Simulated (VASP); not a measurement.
# CdAg (Cmmm) in VASP: further runs

The runs below take CdAg through relaxation of cell and atoms, single point, with PBEsol.

Everything below comes from runs of VASP 6.6.1. Logs are shortened: lines on timing, memory, paths and dates and some standing lists are left out, and cuts for length are marked.

## (1) The cell of the first run

It takes space group Cmmm (No. 65, orthorhombic). The conventional cell has a = 3.361 Å, b = 4.799 Å, c = 4.693 Å, α = 90.00°, β = 90.00°, γ = 90.00°. Cd (site symmetry mmm) has 8 Ag at 2.89 to 3.36 Å and 6 Cd at 2.93 to 3.36 Å within 3.8 Å. Within 3.8 Å of Ag (site symmetry mmm) lie 8 Cd at 2.89 to 3.36 Å and 6 Ag at 2.93 to 3.36 Å.

## (2) Relaxation of cell and atoms, PBEsol

INCAR reads:

```
ALGO = Normal
EDIFF = 1E-7
EDIFFG = -0.01
ENCUT = 500
GGA = PS
GGA_COMPAT = F
IBRION = 2
ISIF = 3
ISMEAR = 0
LASPH = T
LCHARG = F
LREAL = F
LWAVE = F
NELM = 120
NELMIN = 4
NSW = 80
PREC = Accurate
SIGMA = 0.05
```

KPOINTS reads:

```
k-points
0
Gamma
  6 6 4
```

POSCAR reads:

```
CdAg
1.0
    1.6806220000     -2.3992790000      0.0000000000
    1.6806220000      2.3992790000      0.0000000000
    0.0000000000      0.0000000000      4.6933520000
Cd Ag
1 1
Direct
    0.5000000000      0.5000000000      0.5000000000
    0.0000000000      0.0000000000      0.0000000000
```

Potentials or basis: VASP PAW PBE potentials, release 64 (Cd, Ag).

Started as:

```console
$ cat potpaw_PBE.64/Cd/POTCAR potpaw_PBE.64/Ag/POTCAR > POTCAR
$ mpirun -np 1 vasp_std > vasp.out
```

OUTCAR:

```text
EDIFF = 1E-7
   EDIFFG = -0.01
   ENCUT = 500
   GGA = PS
   IBRION = 2
   ISIF = 3
   ISMEAR = 0
   LASPH = T
   LREAL = F
   NELM = 120
   NELMIN = 4
   NSW = 80
   PREC = Accurate

 ion  position               nearest neighbor table
   1  0.500  0.500  0.500-   2 2.89   2 2.89   2 2.89   2 2.89   2 3.36   2 3.36   2 3.36   2 3.36

   2  0.000  0.000  0.000-   1 2.89   1 2.89   1 2.89   1 2.89   1 3.36   1 3.36   1 3.36   1 3.36

  LATTYP: Found a base centered orthorhombic cell.
 ALAT       =     3.3612440000
 B/A-ratio  =     1.4276137049
 C/A-ratio  =     1.3963139838

  Lattice vectors:

 A1 = (   1.6806220000,  -2.3992790000,   0.0000000000)
 A2 = (   1.6806220000,   2.3992790000,   0.0000000000)
 A3 = (   0.0000000000,   0.0000000000,   4.6933520000)

Analysis of symmetry for initial positions (statically):
=====================================================================
 Subroutine PRICEL returns:
 Original cell was already a primitive cell.

 Routine SETGRP: Setting up the symmetry group for a
 base centered orthorhombic supercell.

 Subroutine GETGRP returns: Found  8 space group operations
 (whereof  8 operations were pure point group operations)
 out of a pool of  8 trial point group operations.

The static configuration has the point symmetry D_2h.

Analysis of symmetry for dynamics (positions and initial velocities):
=====================================================================
 Subroutine PRICEL returns:
 Original cell was already a primitive cell.

 Routine SETGRP: Setting up the symmetry group for a
 base centered orthorhombic supercell.

 Subroutine GETGRP returns: Found  8 space group operations
 (whereof  8 operations were pure point group operations)
 out of a pool of  8 trial point group operations.

The dynamic configuration has the point symmetry D_2h.

 Subroutine INISYM returns: Found  8 space group operations
 (whereof  8 operations are pure point group operations),
 and found     1 'primitive' translations

----------------------------------------------------------------------------------------

                                     Primitive cell

  volume of cell :      37.8498

  direct lattice vectors                    reciprocal lattice vectors
     1.680622000 -2.399279000  0.000000000     0.297508898 -0.208395939  0.000000000
     1.680622000  2.399279000  0.000000000     0.297508898  0.208395939  0.000000000
     0.000000000  0.000000000  4.693352000     0.000000000  0.000000000  0.213067334

  length of vectors
     2.929339521  2.929339521  4.693352000     0.363236028  0.363236028  0.213067334

  position of ions in fractional coordinates (direct lattice)
     0.500000000  0.500000000  0.500000000
     0.000000000  0.000000000  0.000000000

[... 117 lines left out ...]

 number of electron      23.0000000 magnetization

 Free energy of the ion-electron system (eV)
  ---------------------------------------------------
  ext. energy  EPLUGINS =         0.00000000
  ---------------------------------------------------
  free energy    TOTEN  =        -4.58685435 eV

  energy without entropy =       -4.58501966  energy(sigma->0) =       -4.58593700

------------------------ aborting loop because EDIFF is reached ----------------------------------------

  FORCE on cell =-STRESS in cart. coord.  units (eV):
  Direction    XX          YY          ZZ          XY          YZ          ZX
  --------------------------------------------------------------------------------------
  -------------------------------------------------------------------------------------
  Total       -0.6113077     -0.5977542     -0.7124977      0.0000000      0.0000000      0.0000000
  in kB      -25.8765596    -25.3028438    -30.1599173      0.0000000      0.0000000      0.0000000
  external PRESSURE =     -27.1131069 kB  Pullay stress =       0.0000000 kB
[... 89 lines left out ...]
  FREE ENERGIE OF THE ION-ELECTRON SYSTEM (eV)
  ---------------------------------------------------
  free  energy   TOTEN  =        -4.5973925170 eV

  energy  without entropy=       -4.5952315909  energy(sigma->0) =       -4.59631205

 E-fermi :   5.5324     XC(G=0): -11.8975

 val. band max:        5.5009795780   @ k =   0.5000   0.5000   0.5000
 cond. band min:       5.5918013648   @ k =   0.5000   0.3333   0.5000
 fundamental gap:      0.0908217869
 Fermi energy:         5.5324170137

 k-point     1 :       0.0000    0.0000    0.0000
  band No.  band energies     occupation
      1      -4.2712      2.00000
      2      -3.9085      2.00000
      3      -3.6367      2.00000
      4      -3.2646      2.00000
      5      -3.2468      2.00000
      6      -3.0422      2.00000
      7      -0.2519      2.00000
      8       0.5285      2.00000
      9       0.9638      2.00000
     10       1.5155      2.00000
     11       1.5418      2.00000
     12       3.8172      2.00000
     13       6.6178      0.00000
     14      18.5549      0.00000
[... 403 lines left out ...]
      4      -3.3835      2.00000
      5      -3.0223      2.00000
      6       0.0266      2.00000
      7       0.2166      2.00000
      8       0.8512      2.00000
      9       1.0162      2.00000
     10       1.4873      2.00000
     11       3.6379      2.00000
     12       6.9993      0.00000
     13       7.9339      0.00000
     14      10.4565      0.00000
     15      10.9360      0.00000

 [... further k-points ...]

[... ionic steps 4 to 36 ...]

--------------------------------------- Ionic step       37  -------------------------------------------

 number of electron      22.9999991 magnetization

------------------------ aborting loop because EDIFF is reached ----------------------------------------
[... 67 lines left out ...]
--------------------------------------- Ionic step       39  -------------------------------------------

 number of electron      22.9999991 magnetization

 Free energy of the ion-electron system (eV)
  ---------------------------------------------------
  ext. energy  EPLUGINS =         0.00000000
  ---------------------------------------------------
  free energy    TOTEN  =        -4.63213943 eV

  energy without entropy =       -4.63175584  energy(sigma->0) =       -4.63194763

 E-fermi :   6.0196     XC(G=0): -12.0967

 val. band max:        5.9942957023   @ k =   0.5000   0.5000   0.5000
 cond. band min:       6.0747998778   @ k =   0.5000   0.3333   0.5000
 fundamental gap:      0.0805041755
 Fermi energy:         6.0196003813

 k-point     1 :       0.0000    0.0000    0.0000
  band No.  band energies     occupation
      1      -4.1418      2.00000
      2      -3.7185      2.00000
      3      -3.3589      2.00000
      4      -3.1088      2.00000
      5      -2.9344      2.00000
      6      -2.7108      2.00000
      7      -0.1143      2.00000
      8       0.7386      2.00000
      9       1.2795      2.00000
     10       1.8680      2.00000
     11       1.9222      2.00000
     12       3.8690      2.00000
     13       6.7345      0.00000
     14      19.3313      0.00000
[... 444 lines left out ...]
  FREE ENERGIE OF THE ION-ELECTRON SYSTEM (eV)
  ---------------------------------------------------
  free  energy   TOTEN  =        -4.6321394253 eV

  energy  without entropy=       -4.6317558407  energy(sigma->0) =       -4.63194763

 reached required accuracy - stopping structural energy minimisation
```

It took 5.9 min on 1 thread of Intel Xeon 8481C, shared host; peak memory 0.18 GiB.

Results:

```
Free energy                           : -4.6321 eV
Relaxed volume                        : 18.22 Å³/atom
Relaxed cell                          : a = 2.888 Å, b = 2.888 Å, c = 4.883 Å, α = 90.00°, β = 90.00°, γ = 116.55°
Space group after relaxing (to 0.1 Å) : Cmmm (No. 65)
Energy gained by relaxing             : 22.6 meV/atom
Ionic steps                           : 39
Pressure after relaxing               : 0.0 GPa
Band gap on the k mesh                : zero (an odd number of electrons rules out a gap without spin polarisation)
```

Stress tensor (GPa, compression positive):
```
-0.02  0.00  0.00
 0.00  0.07  0.00
 0.00  0.00  0.07
```

The path:
| step | energy change (eV) | largest force (eV/Å) | pressure (GPa) | volume (Å³) |
| --- | --- | --- | --- | --- |
| 1 | 0.0000 | 0.0000 | -2.71 | 37.85 |
| 2 | -0.0082 | 0.0000 | 1.39 | 36.12 |
| 3 | -0.0105 | 0.0000 | 0.00 | 36.65 |
| 4 | -0.0105 | 0.0000 | -0.07 | 36.68 |
| 5 | -0.0106 | 0.0000 | -0.07 | 36.67 |
| 6 | -0.0106 | 0.0000 | -0.07 | 36.64 |
| 7 | -0.0107 | 0.0000 | -0.07 | 36.63 |
| 8 | -0.0108 | 0.0000 | -0.04 | 36.61 |
| 9 | -0.0112 | 0.0000 | 0.03 | 36.56 |
| 10 | -0.0115 | 0.0000 | 0.24 | 36.46 |
| 11 | -0.0115 | 0.0000 | 0.20 | 36.48 |
| 12 | -0.0116 | 0.0000 | 0.21 | 36.47 |
| 13 | -0.0116 | 0.0000 | 0.24 | 36.46 |
| 14 | -0.0117 | 0.0000 | 0.31 | 36.44 |
| 15 | -0.0117 | 0.0000 | 0.30 | 36.44 |
| 16 | -0.0120 | 0.0000 | 0.27 | 36.45 |
| 17 | -0.0124 | 0.0000 | 0.22 | 36.47 |
| 18 | -0.0133 | 0.0000 | 0.13 | 36.52 |
| 19 | -0.0147 | 0.0000 | -0.05 | 36.61 |
| 20 | -0.0169 | 0.0000 | -0.52 | 36.78 |
| 21 | -0.0264 | 0.0000 | -1.57 | 37.12 |
| 22 | -0.0246 | 0.0000 | -2.77 | 37.73 |
| 23 | -0.0287 | 0.0000 | -2.32 | 37.44 |
| 24 | -0.0286 | 0.0000 | -2.11 | 37.36 |
| 25 | -0.0289 | 0.0000 | -2.14 | 37.36 |
| 26 | -0.0300 | 0.0000 | -2.17 | 37.37 |
| 27 | -0.0316 | 0.0000 | -2.16 | 37.37 |
| 28 | -0.0324 | 0.0000 | -2.04 | 37.37 |
| 29 | -0.0260 | 0.0000 | -1.68 | 37.34 |
| 30 | -0.0328 | 0.0000 | -1.99 | 37.37 |
| 31 | -0.0348 | 0.0000 | -1.78 | 37.27 |
| 32 | -0.0395 | 0.0000 | -1.12 | 36.96 |
| 33 | -0.0440 | 0.0000 | 0.33 | 36.35 |
| 34 | -0.0440 | 0.0000 | 0.54 | 36.27 |
| 35 | -0.0446 | 0.0000 | 0.42 | 36.31 |
| 36 | -0.0453 | 0.0000 | 0.05 | 36.44 |
| 37 | -0.0453 | 0.0000 | 0.07 | 36.43 |
| 38 | -0.0453 | 0.0000 | 0.08 | 36.42 |
| 39 | -0.0453 | 0.0000 | 0.04 | 36.44 |

Final structure:
```cif
data_structure
_symmetry_space_group_name_H-M 'P 1'
_symmetry_Int_Tables_number 1
_cell_length_a 2.8884
_cell_length_b 2.8884
_cell_length_c 4.8830
_cell_angle_alpha 90.000
_cell_angle_beta 90.000
_cell_angle_gamma 116.552
_cell_volume 36.44
loop_
_atom_site_label
_atom_site_type_symbol
_atom_site_fract_x
_atom_site_fract_y
_atom_site_fract_z
_atom_site_occupancy
Cd1 Cd 0.50000 0.50000 0.50000 1
Ag1 Ag 0.00000 0.00000 0.00000 1
```

Levels at points of the mesh, in eV from the Fermi level:
```tsv
k point	band 8	band 9	band 10	band 11	band 12	band 13	band 14	band 15
(0.00, 0.00, 0.00)	-5.28	-4.74	-4.15	-4.10	-2.15	0.71	13.31	13.97
(0.50, 0.00, 0.00)	-5.33	-4.41	-3.55	-2.01	-1.09	4.93	5.78	5.91
(0.50, 0.50, 0.00)	-4.64	-4.45	-3.40	-2.34	0.50	3.63	3.84	7.42
(0.00, 0.00, 0.50)	-5.47	-5.30	-4.77	-4.35	-4.11	7.97	8.43	14.90
(0.50, 0.00, 0.50)	-4.34	-4.23	-3.52	-2.07	-0.84	1.12	2.80	10.25
(0.50, 0.50, 0.50)	-4.74	-4.70	-3.40	-0.03	0.14	1.05	2.26	9.41
```

Caveat: the k points lie up to 0.41 Å⁻¹ apart in the final cell, too coarse for converged energies and pressures of a metal; the PAW data sets were made with another functional, which shifts forces and pressure a little.

## (3) Single point, PBEsol

This run uses another cell than the first one, of 18.17 Å³/atom.

INCAR reads:

```
SYSTEM = CdAg
ALGO = Normal
EDIFF = 1E-6
ENCUT = 500
GGA = PS
GGA_COMPAT = .False.
ISIF = 2
ISMEAR = 0
LASPH = .True.
LCHARG = .False.
LREAL = .False.
LWAVE = .False.
NBANDS = 18
NELM = 120
PREC = Accurate
SIGMA = 0.05
```

KPOINTS reads:

```
k-points
0
Gamma
  6 6 4
  0 0 0
```

POSCAR reads:

```
CdAg
1.0
    1.5336645483     -2.4421029519      0.0000000000
    1.5336645483      2.4421029519      0.0000000000
    0.0000000000      0.0000000000      4.8506505347
Cd Ag
1 1
Direct
    0.5000000000      0.5000000000      0.5000000000
    0.0000000000      0.0000000000      0.0000000000
```

Potentials or basis: VASP PAW PBE potentials, release 64 (Cd, Ag).

Started as:

```console
$ cat potpaw_PBE.64/Cd/POTCAR potpaw_PBE.64/Ag/POTCAR > POTCAR
$ mpirun -np 1 vasp_std > vasp.out
```

It took 20 s on 1 thread of Intel Xeon 8481C, shared host; peak memory 0.17 GiB.

The run converged. Its results:

```
Free energy            : -4.6310 eV
Pressure               : 0.4 GPa
Band gap on the k mesh : zero (an odd number of electrons rules out a gap without spin polarisation)
```

Stress tensor (GPa, compression positive):
```
0.37 0.00 0.00
0.00 0.28 0.00
0.00 0.00 0.46
```

Levels at points of the mesh, in eV from the Fermi level:
```tsv
k point	band 10	band 11	band 12	band 13	band 14	band 15
(0.00, 0.00, 0.00)	-4.12	-4.06	-2.06	0.88	13.14	13.74
(0.50, 0.00, 0.00)	-3.55	-2.06	-1.08	5.00	5.84	5.96
(0.50, 0.50, 0.00)	-3.35	-2.26	0.65	3.82	4.03	7.12
(0.00, 0.00, 0.50)	-4.68	-4.33	-4.08	8.20	8.67	14.78
(0.50, 0.00, 0.50)	-3.50	-2.07	-0.86	1.12	2.77	10.39
(0.50, 0.50, 0.50)	-3.35	0.11	0.31	1.17	2.41	9.16
```

Caveat: the k points lie up to 0.40 Å⁻¹ apart, too coarse for converged energies and pressures of a metal; the PAW data sets were made with another functional, which shifts forces and pressure a little.

The gap in the log of VASP goes by the Fermi energy; the results here count the filled bands.